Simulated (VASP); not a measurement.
# SrTl (Cmmm) in VASP: single point with PBEsol

Aim: the single point of SrTl with PBEsol.

All numbers are computed with VASP 6.6.1; they aren't measurements. Logs are shortened: lines on timing, memory, paths and dates and some standing lists are left out, and cuts for length are marked.

### 1 The cell of the first run

It takes space group Cmmm (No. 65, orthorhombic). The conventional cell has a = 5.659 Å, b = 5.745 Å, c = 4.032 Å, α = 90.00°, β = 90.00°, γ = 90.00°. Sr (site symmetry mmm) has 8 Tl at 3.47 to 3.51 Å and 6 Sr at 4.03 Å within 4.6 Å. Tl (site symmetry mmm) has 8 Sr at 3.47 to 3.51 Å and 6 Tl at 4.03 Å within 4.6 Å.

### 2 Single point, PBEsol (strain +0.0150 x Voigt [0, 0, 0, 0, 0, 1])

Input file INCAR:

```
SYSTEM = SrTl
  PREC = Accurate
  ENCUT = 520
  EDIFF = 1E-6
  ISMEAR = 0
  SIGMA = 0.15
  LREAL = .False.
  LASPH = .True.
  NELM = 80
  ALGO = Fast
  ISIF = 2
  LWAVE = .False.
  LCHARG = .False.
  GGA = PS
  NBANDS = 18
```

Input file KPOINTS:

```
regular mesh
0
Gamma
  12 12 12
  0 0 0
```

Input file POSCAR:

```
SrTl
1.0
    4.0320000000      0.0302400000      0.0000000000
    0.0302400000      4.0320000000      0.0000000000
    0.0000000000      0.0000000000      4.0320000000
Sr Tl
1 1
Direct
    0.0000000000      0.0000000000      0.0000000000
    0.5000000000      0.5000000000      0.5000000000
```

Potentials or basis: VASP PAW PBE potentials, release 64 (Sr_sv, Tl_d).

The run is started by

```console
> cat potpaw_PBE.64/Sr_sv/POTCAR potpaw_PBE.64/Tl_d/POTCAR > POTCAR
> mpirun -np 1 vasp_std > vasp.out
```

OUTCAR:

```text
SYSTEM = SrTl
   PREC = Accurate
   ENCUT = 520
   EDIFF = 1E-6
   ISMEAR = 0
   LREAL = .False.
   LASPH = .True.
   NELM = 80
   ISIF = 2
   GGA = PS

 ion  position               nearest neighbor table
   1  0.000  0.000  0.000-   2 3.47   2 3.47   2 3.47   2 3.47   2 3.51   2 3.51   2 3.51   2 3.51

   2  0.500  0.500  0.500-   1 3.47   1 3.47   1 3.47   1 3.47   1 3.51   1 3.51   1 3.51   1 3.51

  LATTYP: Found a base centered orthorhombic cell.
 ALAT       =     5.6593432654
 B/A-ratio  =     1.0151133501
 C/A-ratio  =     0.7124501574

  Lattice vectors:

 A1 = (  -0.0302400000,  -4.0320000000,   0.0000000000)
 A2 = (   4.0320000000,   0.0302400000,   0.0000000000)
 A3 = (   0.0000000000,   0.0000000000,   4.0320000000)

Analysis of symmetry for initial positions (statically):
=====================================================================
 Subroutine PRICEL returns:
 Original cell was already a primitive cell.

 Routine SETGRP: Setting up the symmetry group for a
 base centered orthorhombic supercell.

 Subroutine GETGRP returns: Found  8 space group operations
 (whereof  8 operations were pure point group operations)
 out of a pool of  8 trial point group operations.

The static configuration has the point symmetry D_2h.

Analysis of symmetry for dynamics (positions and initial velocities):
=====================================================================
 Subroutine PRICEL returns:
 Original cell was already a primitive cell.

 Routine SETGRP: Setting up the symmetry group for a
 base centered orthorhombic supercell.

 Subroutine GETGRP returns: Found  8 space group operations
 (whereof  8 operations were pure point group operations)
 out of a pool of  8 trial point group operations.

The dynamic configuration has the point symmetry D_2h.

 Subroutine INISYM returns: Found  8 space group operations
 (whereof  8 operations are pure point group operations),
 and found     1 'primitive' translations

----------------------------------------------------------------------------------------

                                     Primitive cell

  volume of cell :      65.5446

  direct lattice vectors                    reciprocal lattice vectors
     4.032000000  0.030240000  0.000000000     0.248029825 -0.001860224  0.000000000
     0.030240000  4.032000000  0.000000000    -0.001860224  0.248029825  0.000000000
     0.000000000  0.000000000  4.032000000     0.000000000  0.000000000  0.248015873

  length of vectors
     4.032113398  4.032113398  4.032000000     0.248036800  0.248036800  0.248015873

  position of ions in fractional coordinates (direct lattice)
     0.000000000  0.000000000  0.000000000
     0.500000000  0.500000000  0.500000000

  ion indices of the primitive-cell ions
   primitive index   ion index
                 1           1
                 2           2

----------------------------------------------------------------------------------------

 KPOINTS: regular mesh

Automatic generation of k-mesh.
 Grid dimensions read from file:
 generate k-points for:   12   12   12

 Generating k-lattice:

  Cartesian coordinates                     Fractional coordinates (reciprocal lattice)
     0.020669152 -0.000155019  0.000000000     0.083333333  0.000000000  0.000000000
    -0.000155019  0.020669152  0.000000000     0.000000000  0.083333333  0.000000000
     0.000000000  0.000000000  0.020667989     0.000000000  0.000000000  0.083333333

  Length of vectors
     0.020669733  0.020669733  0.020667989

  Shift w.r.t. Gamma in fractional coordinates (k-lattice)
     0.000000000  0.000000000  0.000000000

 Subroutine IBZKPT returns following result:
 ===========================================

 Found    301 irreducible k-points:

 Following reciprocal coordinates:
            Coordinates               Weight
  0.000000  0.000000  0.000000      1.000000
  0.083333  0.000000  0.000000      4.000000
  0.166667  0.000000  0.000000      4.000000
  0.250000  0.000000  0.000000      4.000000
  0.333333  0.000000  0.000000      4.000000
  0.416667  0.000000  0.000000      4.000000
[... 16 lines left out ...]
  0.500000  0.166667  0.000000      4.000000
 -0.416667  0.166667  0.000000      4.000000
 [... further k-points ...]
   k-points           NKPTS =    301   k-points in BZ     NKDIM =    301   number of bands    NBANDS=     18
   number of dos      NEDOS =    301   number of ions     NIONS =      2
   total plane-waves  NPLWV =  27000
   dimension x,y,z NGX =    30 NGY =   30 NGZ =   30
   dimension x,y,z NGXF=    60 NGYF=   60 NGZF=   60
   ions per type =               1   1
   NGX,Y,Z   is equivalent  to a cutoff of  12.37, 12.37, 12.37 a.u.
   NGXF,Y,Z  is equivalent  to a cutoff of  24.74, 24.74, 24.74 a.u.
 SYSTEM =  SrTl
   PREC   = accura    normal or accurate (medium, high low for compatibility)
   ISTART =      0    job   : 0-new  1-cont  2-samecut
   ICHARG =      2    charge: 1-file 2-atom 10-const
   ISPIN  =      1    spin polarized calculation?
   LNONCOLLINEAR =      F non collinear calculations
   LSORBIT =      F    spin-orbit coupling
   LASPH  =      T    aspherical Exc in radial PAW
   ENCUT  =  520.0 eV  38.22 Ry    6.18 a.u.   7.50  7.50  7.50*2*pi/ulx,y,z
   NELM   =     80;   NELMIN=  2; NELMDL= -5     # of ELM steps
   EDIFF  = 0.1E-05   stopping-criterion for ELM
   LREAL  =      F    real-space projection
[... 7 lines left out ...]
   TEBEG  =    0.0;   TEEND  =   0.0 temperature during run
   PSTRESS=    0.0 pullay stress
   NELECT =      23.0000    total number of electrons
   NUPDOWN=      -1.0000    fix difference up-down
   EMIN   =  10.00;   EMAX   =-10.00  energy-range for DOS
   EFERMI =   0.00;   METHOD = LEGACY
   ISMEAR =     0;   SIGMA  =   0.15  broadening in eV -4-tet -1-fermi 0-gaus
   EFERMI_NEDOS =   21; number of points for ismear=-14 and -15
   IALGO  =     68    algorithm
   IMIX   =      4    mixing-type and parameters
     AMIX     =   0.40;   BMIX     =  1.00
     AMIX_MAG =   1.60;   BMIX_MAG =  1.00
  volume/ion in A,a.u.               =      32.77       221.16
  Fermi-wavevector in a.u.,A,eV,Ry     =   1.154707  2.182079 18.141299  1.333348
  Thomas-Fermi vector in A             =   2.291341
   LORBIT       =      0    0 simple, 1 ext, 2 COOP (PROOUT), +10 PAW based schemes
   GGA     = PS    functional components
   LHFCALC =     F    Hartree Fock is set to
   AEXX    =    0.0000 exact exchange contribution
   IVDW    =     0    specifies the selected vdW correction
   LEPSILON=     F    determine dielectric tensor
   LRPA    =     F    only Hartree local field effects (RPA)
 non-spin polarized calculation
 RMM-DIIS sequential band-by-band and
 Gauss-broadening in eV      SIGMA  =   0.15
  energy-cutoff  :      520.00
  volume of cell :       65.54
 maximum number of plane-waves:      1787
 NGX is ok and might be reduce to    30
   NGX = 15   NGY = 15   NGZ = 15

 number of electron      23.0000007 magnetization

 Free energy of the ion-electron system (eV)
  ---------------------------------------------------
  ext. energy  EPLUGINS =         0.00000000
  ---------------------------------------------------
  free energy    TOTEN  =        -5.41464764 eV

  energy without entropy =       -5.39773219  energy(sigma->0) =       -5.40618991

 E-fermi :   4.3218     XC(G=0):  -9.4515

 val. band max:        4.3197235506   @ k =  -0.3333   0.3333   0.3333
 cond. band min:       4.3247632143   @ k =   0.3333   0.2500   0.0000
 fundamental gap:      0.0050396637
 Fermi energy:         4.3218079795

 k-point     1 :       0.0000    0.0000    0.0000
  band No.  band energies     occupation
      1     -31.3983      2.00000
      2     -13.3711      2.00000
      3     -13.3689      2.00000
      4     -13.3669      2.00000
      5      -7.1061      2.00000
      6      -7.1060      2.00000
[... 10 lines left out ...]
     17       9.3964      0.00000
     18       9.4210      0.00000

 k-point     2 :       0.0833    0.0000    0.0000
  band No.  band energies     occupation
      1     -31.3976      2.00000
      2     -13.3854      2.00000
      3     -13.3680      2.00000
      4     -13.3678      2.00000
      5      -7.1049      2.00000
      6      -7.0953      2.00000
[... 10 lines left out ...]
     17       9.4106      0.00000
     18       9.5922      0.00000

 k-point     3 :       0.1667    0.0000    0.0000
  band No.  band energies     occupation
      1     -31.3955      2.00000
      2     -13.4291      2.00000
      3     -13.3655      2.00000
      4     -13.3655      2.00000
      5      -7.1017      2.00000
      6      -7.0661      2.00000
[... 10 lines left out ...]
     17      10.0011      0.00000
     18      10.0278      0.00000

 k-point     4 :       0.2500    0.0000    0.0000
  band No.  band energies     occupation
      1     -31.3926      2.00000
      2     -13.4880      2.00000
      3     -13.3622      2.00000
      4     -13.3621      2.00000
      5      -7.0974      2.00000
      6      -7.0265      2.00000
[... 10 lines left out ...]
     17      10.6041      0.00000
     18      10.6875      0.00000

 k-point     5 :       0.3333    0.0000    0.0000
  band No.  band energies     occupation
      1     -31.3898      2.00000
      2     -13.5458      2.00000
      3     -13.3589      2.00000
      4     -13.3588      2.00000
      5      -7.0930      2.00000
      6      -7.0040      2.00000
[... 10 lines left out ...]
     17      11.2889      0.00000
     18      11.3151      0.00000

 k-point     6 :       0.4167    0.0000    0.0000
  band No.  band energies     occupation
      1     -31.3877      2.00000
      2     -13.5874      2.00000
      3     -13.3564      2.00000
      4     -13.3563      2.00000
      5      -7.0898      2.00000
      6      -7.0078      2.00000
[... 307 lines left out ...]
 k-point    21 :       0.3333    0.1667    0.0000
  band No.  band energies     occupation
      1     -31.3871      2.00000
      2     -13.5352      2.00000
      3     -13.4108      2.00000
      4     -13.3527      2.00000
      5      -7.0692      2.00000
      6      -7.0256      2.00000
[... 10 lines left out ...]
     17       9.7364      0.00000
     18      11.5073      0.00000

 k-point    22 :       0.4167    0.1667    0.0000
  band No.  band energies     occupation
      1     -31.3850      2.00000
      2     -13.5753      2.00000
      3     -13.4070      2.00000
      4     -13.3497      2.00000
      5      -7.0662      2.00000
      6      -7.0326      2.00000
[... 10 lines left out ...]
     17      10.1741      0.00000
     18      11.4899      0.00000

 k-point    23 :       0.5000    0.1667    0.0000
  band No.  band energies     occupation
      1     -31.3842      2.00000
      2     -13.5902      2.00000
      3     -13.4059      2.00000
      4     -13.3487      2.00000
      5      -7.0651      2.00000
      6      -7.0347      2.00000
[... 10 lines left out ...]
     17      10.2362      0.00000
     18      11.2458      0.00000

 k-point    24 :      -0.4167    0.1667    0.0000
  band No.  band energies     occupation
      1     -31.3850      2.00000
      2     -13.5761      2.00000
      3     -13.4076      2.00000
      4     -13.3500      2.00000
      5      -7.0660      2.00000
      6      -7.0314      2.00000
[... 10 lines left out ...]
     17      10.0944      0.00000
     18      11.6526      0.00000

 [... further k-points ...]
[... 5 lines left out ...]
  --------------------------------------------------------------------------------------
  -------------------------------------------------------------------------------------
  Total       -0.1190585     -0.1190585     -0.1167104     -0.1520077      0.0000000      0.0000000
  in kB       -2.9102728     -2.9102728     -2.8528759     -3.7156866      0.0000000      0.0000000
  external PRESSURE =      -2.8911405 kB  Pullay stress =       0.0000000 kB

 VOLUME and BASIS-vectors are now :
 -----------------------------------------------------------------------------
  energy-cutoff  :      520.00
  volume of cell :       65.54
      direct lattice vectors                 reciprocal lattice vectors
     4.032000000  0.030240000  0.000000000     0.248029825 -0.001860224  0.000000000
     0.030240000  4.032000000  0.000000000    -0.001860224  0.248029825  0.000000000
     0.000000000  0.000000000  4.032000000     0.000000000  0.000000000  0.248015873

 POSITION                                       TOTAL-FORCE (eV/Angst)
 -----------------------------------------------------------------------------------
      0.00000      0.00000      0.00000        -0.000000      0.000000      0.000000
      2.03112      2.03112      2.01600         0.000000      0.000000      0.000000
 -----------------------------------------------------------------------------------
    total drift:                                0.000000      0.000000      0.000000

  FREE ENERGIE OF THE ION-ELECTRON SYSTEM (eV)
  ---------------------------------------------------
  free  energy   TOTEN  =        -5.4146476402 eV

  energy  without entropy=       -5.3977321873  energy(sigma->0) =       -5.40618991
```

It took 8.5 min on 1 thread of AMD EPYC 7R13, shared host; peak memory 0.44 GiB.

What came out:

| Item | Value |
| --- | --- |
| Free energy | -5.4146 eV |
| Pressure | -0.3 GPa |
| Band gap on the k mesh | zero (an odd number of electrons rules out a gap without spin polarisation) |

Levels at points of the mesh, in eV from the Fermi level:
| k point | band 9 | band 10 | band 11 | band 12 | band 13 | band 14 | band 15 | band 16 |
| --- | --- | --- | --- | --- | --- | --- | --- | --- |
| (0.00, 0.00, 0.00) | -11.30 | -7.92 | 1.22 | 1.22 | 2.87 | 2.88 | 2.89 | 4.37 |
| (0.50, 0.00, 0.00) | -11.27 | -6.39 | -3.00 | 1.53 | 1.61 | 1.67 | 5.07 | 5.95 |
| (0.50, 0.50, 0.00) | -11.18 | -5.98 | -0.89 | -0.78 | 0.94 | 3.70 | 3.74 | 4.61 |
| (0.00, 0.00, 0.50) | -11.27 | -6.39 | -3.00 | 1.54 | 1.59 | 1.67 | 5.07 | 5.95 |
| (0.50, 0.00, 0.50) | -11.18 | -5.98 | -0.83 | -0.83 | 0.94 | 3.71 | 3.72 | 4.61 |
| (0.50, 0.50, 0.50) | -11.17 | -4.70 | -1.48 | -1.46 | -1.44 | 4.28 | 4.36 | 4.43 |

Caveat: the cell differs from its parent crystal (strain +0.0150 x Voigt [0, 0, 0, 0, 0, 1]); the PAW data sets were made with another functional, which shifts forces and pressure a little; spin-orbit coupling is left out, which moves the levels of the heavy elements.
